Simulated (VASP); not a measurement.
# CuS (Fm-3m) in VASP: notebook, part 2 of 2

VASP 6.6.1.

## Step 3: Single point, r2SCAN

This run uses another cell than the first one, of 15.30 Å³/atom, 1.053 times its volume.

POSCAR

```
CuS
1.0
    0.0000000000      2.4825299899      2.4825299899
    2.4825299899      0.0000000000      2.4825299899
    2.4825299899      2.4825299899      0.0000000000
Cu S
1 1
Direct
    0.0000000000      0.0000000000      0.0000000000
    0.5000000000      0.5000000000      0.5000000000
```

INCAR.step1

```
SYSTEM = CuS
  ALGO = Normal
  EDIFF = 1E-4
  ENCUT = 520
  GGA = PE
  ISMEAR = 0
  LASPH = .TRUE.
  LCHARG = .FALSE.
  LREAL = .FALSE.
  LWAVE = .TRUE.
  NBANDS = 16
  NELM = 80
  PREC = Accurate
  SIGMA = 0.15
```

INCAR.step2

```
SYSTEM = CuS
  ALGO = Normal
  EDIFF = 1E-6
  ENCUT = 520
  ISIF = 2
  ISMEAR = 0
  ISTART = 1
  LASPH = .TRUE.
  LCHARG = .FALSE.
  LMIXTAU = .TRUE.
  LREAL = .FALSE.
  LWAVE = .FALSE.
  METAGGA = R2SCAN
  NBANDS = 16
  NELM = 80
  PREC = Accurate
  SIGMA = 0.15
```

KPOINTS

```
k-points
0
G
  8 8 8
  0 0 0
```

Potentials or basis: VASP PAW PBE potentials, release 64 (Cu, S).

Command:

```console
cat potpaw_PBE.64/Cu/POTCAR potpaw_PBE.64/S/POTCAR > POTCAR
cp INCAR.step1 INCAR
mpirun -np 1 vasp_std > vasp.out
cp INCAR.step2 INCAR
mpirun -np 1 vasp_std > vasp.out
```

OUTCAR:

```text
SYSTEM = CuS
   EDIFF = 1E-6
   ENCUT = 520
   ISIF = 2
   ISMEAR = 0
   ISTART = 1
   LASPH = .TRUE.
   LREAL = .FALSE.
   METAGGA = R2SCAN
   NELM = 80
   PREC = Accurate

 ion  position               nearest neighbor table
   1  0.000  0.000  0.000-   2 2.48   2 2.48   2 2.48   2 2.48   2 2.48   2 2.48
   2  0.500  0.500  0.500-   1 2.48   1 2.48   1 2.48   1 2.48   1 2.48   1 2.48

  LATTYP: Found a face centered cubic cell.
 ALAT       =     4.9650599798

  Lattice vectors:

 A1 = (   0.0000000000,   2.4825299899,   2.4825299899)
 A2 = (   2.4825299899,   0.0000000000,   2.4825299899)
 A3 = (   2.4825299899,   2.4825299899,   0.0000000000)

Analysis of symmetry for initial positions (statically):
=====================================================================
 Subroutine PRICEL returns:
 Original cell was already a primitive cell.

 Routine SETGRP: Setting up the symmetry group for a
 face centered cubic supercell.

 Subroutine GETGRP returns: Found 48 space group operations
[... 9 lines left out ...]

 Routine SETGRP: Setting up the symmetry group for a
 face centered cubic supercell.

 Subroutine GETGRP returns: Found 48 space group operations
[... 11 lines left out ...]
                                     Primitive cell
[... 135 lines left out ...]
  ext. energy  EPLUGINS =         0.00000000
  ---------------------------------------------------
  free energy    TOTEN  =       -19.14754647 eV

  energy without entropy =      -19.13192465  energy(sigma->0) =      -19.13973556

 E-fermi :   6.0612     XC(G=0): -11.7616

 val. band max:        5.8912171660   @ k =   0.2500   0.1250   0.0000
 cond. band min:       6.1011573203   @ k =  -0.3750   0.2500   0.0000
 fundamental gap:      0.2099401542
 Fermi energy:         6.0611715148

 k-point     1 :       0.0000    0.0000    0.0000
  band No.  band energies     occupation
      1      -8.9746      2.00000
      2       3.1934      2.00000
      3       3.1935      2.00000
      4       3.1935      2.00000
      5       3.2271      2.00000
      6       3.2271      2.00000
[... 433 lines left out ...]
      3       1.5548      2.00000
      4       1.9059      2.00000
      5       3.5512      2.00000
      6       3.5647      2.00000
[... 8 lines left out ...]
     15      21.0995      0.00000
     16      23.5844      0.00000

 [... further k-points ...]
[... 5 lines left out ...]
  --------------------------------------------------------------------------------------
  -------------------------------------------------------------------------------------
  Total       -1.2055588     -1.2055588     -1.2055588      0.0000000     -0.0000000      0.0000000
  in kB      -63.1226845    -63.1226845    -63.1226845      0.0000000     -0.0000000      0.0000000
  external PRESSURE =     -63.1226845 kB  Pullay stress =       0.0000000 kB

 VOLUME and BASIS-vectors are now :
 -----------------------------------------------------------------------------
  energy-cutoff  :      520.00
  volume of cell :       30.60
      direct lattice vectors                 reciprocal lattice vectors
     0.000000000  2.482529990  2.482529990    -0.201407436  0.201407436  0.201407436
     2.482529990  0.000000000  2.482529990     0.201407436 -0.201407436  0.201407436
     2.482529990  2.482529990  0.000000000     0.201407436  0.201407436 -0.201407436

 POSITION                                       TOTAL-FORCE (eV/Angst)
 -----------------------------------------------------------------------------------
      0.00000      0.00000      0.00000        -0.000000     -0.000000      0.000000
      2.48253      2.48253      2.48253         0.000000      0.000000     -0.000000
 -----------------------------------------------------------------------------------
    total drift:                               -0.000000      0.000000      0.000000

  FREE ENERGIE OF THE ION-ELECTRON SYSTEM (eV)
  ---------------------------------------------------
  free  energy   TOTEN  =       -19.1475464651 eV

  energy  without entropy=      -19.1319246471  energy(sigma->0) =      -19.13973556
```

OUTCAR.step1:

```text
SYSTEM = CuS
   EDIFF = 1E-4
   ENCUT = 520
   GGA = PE
   ISMEAR = 0
   LASPH = .TRUE.
   LREAL = .FALSE.
[... 678 lines left out ...]
      0.00000      0.00000      0.00000         0.000000      0.000000      0.000000
      2.48253      2.48253      2.48253        -0.000000     -0.000000     -0.000000
 -----------------------------------------------------------------------------------
    total drift:                               -0.000000      0.000000      0.000000

  FREE ENERGIE OF THE ION-ELECTRON SYSTEM (eV)
  ---------------------------------------------------
  free  energy   TOTEN  =        -7.9810777144 eV

  energy  without entropy=       -7.9649144462  energy(sigma->0) =       -7.97299608
```

Wall time 73 s (1 thread of AMD EPYC 7R13 (Zen 3), shared host); peak memory 0.13 GiB.

What came out:

```
Free energy            : -19.1475 eV
Pressure               : -6.3 GPa
Band gap on the k mesh : none (metal or under the smearing width)
```

Caveat: the PAW data sets were made with another functional, which shifts forces and pressure a little; the run has no spin polarisation.

## Step 4: Single point, r2SCAN

This run uses another cell than the first one, of 15.69 Å³/atom, 1.080 times its volume.

POSCAR

```
CuS
1.0
    0.0000000000      2.5033052653      2.5033052653
    2.5033052653      0.0000000000      2.5033052653
    2.5033052653      2.5033052653      0.0000000000
Cu S
1 1
Direct
    0.0000000000      0.0000000000      0.0000000000
    0.5000000000      0.5000000000      0.5000000000
```

INCAR.step1

```
SYSTEM = CuS
PREC     = Accurate       ! precision mode
ENCUT    = 520            ! plane-wave cutoff, eV
ISMEAR   = 0              ! smearing method
SIGMA    = 0.15           ! smearing width, eV
LREAL    = .FALSE.        ! projectors in reciprocal space
LASPH    = .TRUE.         ! aspherical terms in the spheres
NELM     = 100            ! most SCF steps
NBANDS   = 16             ! bands
GGA      = PE             ! functional
ALGO     = Normal         ! electronic algorithm
EDIFF    = 1E-4           ! SCF threshold, eV
LWAVE    = .TRUE.         ! write WAVECAR
LCHARG   = .FALSE.        ! write CHGCAR
```

INCAR.step2

```
SYSTEM = CuS
PREC     = Accurate       ! precision mode
ENCUT    = 520            ! plane-wave cutoff, eV
EDIFF    = 1E-6           ! SCF threshold, eV
ISMEAR   = 0              ! smearing method
SIGMA    = 0.15           ! smearing width, eV
LREAL    = .FALSE.        ! projectors in reciprocal space
LASPH    = .TRUE.         ! aspherical terms in the spheres
NELM     = 100            ! most SCF steps
ALGO     = Normal         ! electronic algorithm
ISIF     = 2              ! what is computed and relaxed
LWAVE    = .FALSE.        ! write WAVECAR
LCHARG   = .FALSE.        ! write CHGCAR
METAGGA  = R2SCAN         ! meta-GGA
LMIXTAU  = .TRUE.       
NBANDS   = 16             ! bands
ISTART   = 1
```

KPOINTS

```
Automatic mesh
0
G
  8 8 8
  0 0 0
```

Potentials or basis: VASP PAW PBE potentials, release 64 (Cu, S).

Command:

```console
cat potpaw_PBE.64/Cu/POTCAR potpaw_PBE.64/S/POTCAR > POTCAR
cp INCAR.step1 INCAR
mpirun -np 1 vasp_std > vasp.out
cp INCAR.step2 INCAR
mpirun -np 1 vasp_std > vasp.out
```

OUTCAR:

```text
SYSTEM = CuS
   PREC = Accurate
   ENCUT = 520
   EDIFF = 1E-6
   ISMEAR = 0
   LREAL = .FALSE.
   LASPH = .TRUE.
   NELM = 100
   ISIF = 2
   METAGGA = R2SCAN
   ISTART = 1

 ion  position               nearest neighbor table
   1  0.000  0.000  0.000-   2 2.50   2 2.50   2 2.50   2 2.50   2 2.50   2 2.50
   2  0.500  0.500  0.500-   1 2.50   1 2.50   1 2.50   1 2.50   1 2.50   1 2.50

  LATTYP: Found a face centered cubic cell.
 ALAT       =     5.0066105306

  Lattice vectors:

 A1 = (   0.0000000000,   2.5033052653,   2.5033052653)
 A2 = (   2.5033052653,   0.0000000000,   2.5033052653)
 A3 = (   2.5033052653,   2.5033052653,   0.0000000000)

Analysis of symmetry for initial positions (statically):
=====================================================================
 Subroutine PRICEL returns:
 Original cell was already a primitive cell.

 Routine SETGRP: Setting up the symmetry group for a
 face centered cubic supercell.

 Subroutine GETGRP returns: Found 48 space group operations
[... 9 lines left out ...]

 Routine SETGRP: Setting up the symmetry group for a
 face centered cubic supercell.

 Subroutine GETGRP returns: Found 48 space group operations
[... 11 lines left out ...]
                                     Primitive cell
[... 135 lines left out ...]
  ext. energy  EPLUGINS =         0.00000000
  ---------------------------------------------------
  free energy    TOTEN  =       -19.11237066 eV

  energy without entropy =      -19.09631979  energy(sigma->0) =      -19.10434522

 E-fermi :   5.7364     XC(G=0): -11.6219

 val. band max:        5.5639177343   @ k =   0.2500   0.1250   0.0000
 cond. band min:       5.7823286344   @ k =  -0.3750   0.2500   0.0000
 fundamental gap:      0.2184109001
 Fermi energy:         5.7364101947

 k-point     1 :       0.0000    0.0000    0.0000
  band No.  band energies     occupation
      1      -9.0941      2.00000
      2       2.9676      2.00000
      3       2.9677      2.00000
      4       2.9677      2.00000
      5       3.0036      2.00000
      6       3.0036      2.00000
[... 433 lines left out ...]
      3       1.3831      2.00000
      4       1.7176      2.00000
      5       3.3050      2.00000
      6       3.3185      2.00000
[... 8 lines left out ...]
     15      20.5777      0.00000
     16      23.0652      0.00000

 [... further k-points ...]
[... 5 lines left out ...]
  --------------------------------------------------------------------------------------
  -------------------------------------------------------------------------------------
  Total       -1.6297870     -1.6297870     -1.6297870      0.0000000      0.0000000      0.0000000
  in kB      -83.2281012    -83.2281012    -83.2281012      0.0000000      0.0000000      0.0000000
  external PRESSURE =     -83.2281012 kB  Pullay stress =       0.0000000 kB

 VOLUME and BASIS-vectors are now :
 -----------------------------------------------------------------------------
  energy-cutoff  :      520.00
  volume of cell :       31.37
      direct lattice vectors                 reciprocal lattice vectors
     0.000000000  2.503305265  2.503305265    -0.199735928  0.199735928  0.199735928
     2.503305265  0.000000000  2.503305265     0.199735928 -0.199735928  0.199735928
     2.503305265  2.503305265  0.000000000     0.199735928  0.199735928 -0.199735928

 POSITION                                       TOTAL-FORCE (eV/Angst)
 -----------------------------------------------------------------------------------
      0.00000      0.00000      0.00000         0.000000     -0.000000      0.000000
      2.50331      2.50331      2.50331        -0.000000      0.000000     -0.000000
 -----------------------------------------------------------------------------------
    total drift:                                0.000000      0.000000      0.000000

  FREE ENERGIE OF THE ION-ELECTRON SYSTEM (eV)
  ---------------------------------------------------
  free  energy   TOTEN  =       -19.1123706563 eV

  energy  without entropy=      -19.0963197926  energy(sigma->0) =      -19.10434522
```

OSZICAR.step1:

```text
N       E                     dE             d eps       ncg     rms          rms(c)
DAV:   1     0.895185801500E+02    0.89519E+02   -0.75857E+03   936   0.133E+03
DAV:   2    -0.324462433165E+01   -0.92763E+02   -0.84061E+02  1000   0.251E+02
DAV:   3    -0.938168198879E+01   -0.61371E+01   -0.58084E+01  1256   0.635E+01
DAV:   4    -0.949988440771E+01   -0.11820E+00   -0.11811E+00  1032   0.832E+00
DAV:   5    -0.950331459256E+01   -0.34302E-02   -0.34299E-02  1384   0.159E+00    0.114E+01
DAV:   6    -0.966030943507E+01   -0.15699E+00   -0.16562E+01  1024   0.113E+02    0.950E+00
DAV:   7    -0.795304753042E+01    0.17073E+01   -0.44698E+00  1168   0.712E+01    0.251E+00
DAV:   8    -0.796666500353E+01   -0.13617E-01   -0.26725E-01  1344   0.914E+00    0.147E+00
DAV:   9    -0.795633844330E+01    0.10327E-01   -0.39365E-02  1368   0.597E+00    0.290E-01
DAV:  10    -0.795651641437E+01   -0.17797E-03   -0.23870E-03  1392   0.134E+00    0.228E-01
DAV:  11    -0.795633833832E+01    0.17808E-03   -0.88260E-04  1216   0.925E-01    0.159E-02
DAV:  12    -0.795634296546E+01   -0.46271E-05   -0.65737E-05   560   0.936E-02
   1 F= -.79563430E+01 E0= -.79480394E+01  d E =-.166072E-01
```

Run time: 68 s. Hardware: 1 thread of AMD EPYC 7R13 (Zen 3), shared host; peak memory 0.14 GiB.

What came out:

```yaml
Free_energy: -19.1124 eV
Pressure: -8.3 GPa
Band_gap_on_the_k_mesh: none (metal or under the smearing width)
```

Caveat: the PAW data sets were made with another functional, which shifts forces and pressure a little; the run has no spin polarisation. With open d or f shells a metallic result of r2SCAN can be an artefact of self-interaction; +U or a hybrid may open a gap.

## Step 5: Summary

| cell | gap on the mesh (eV) | pressure (GPa) |
| --- | --- | --- |
| Fm-3m, 14.53 Å³/atom | none | -1.3 |
| Fm-3m, 15.3 Å³/atom | none | -6.3 |
| Fm-3m, 15.69 Å³/atom | none | -8.3 |

Alike in all rows: task single point; level r2SCAN; potentials or basis VASP PAW PBE potentials, release 64 (Cu, S); no spin polarisation; k mesh 8 × 8 × 8; cutoff (eV) 520; smearing gaussian 0.15 eV.

Every run on the cell as given and a fine mesh finds a metal.

Caveats: the PAW data sets were made with another functional, which shifts forces and pressure a little; the run has no spin polarisation.

Total energies depend on the potentials used, so only differences within one code and one set of settings carry meaning.
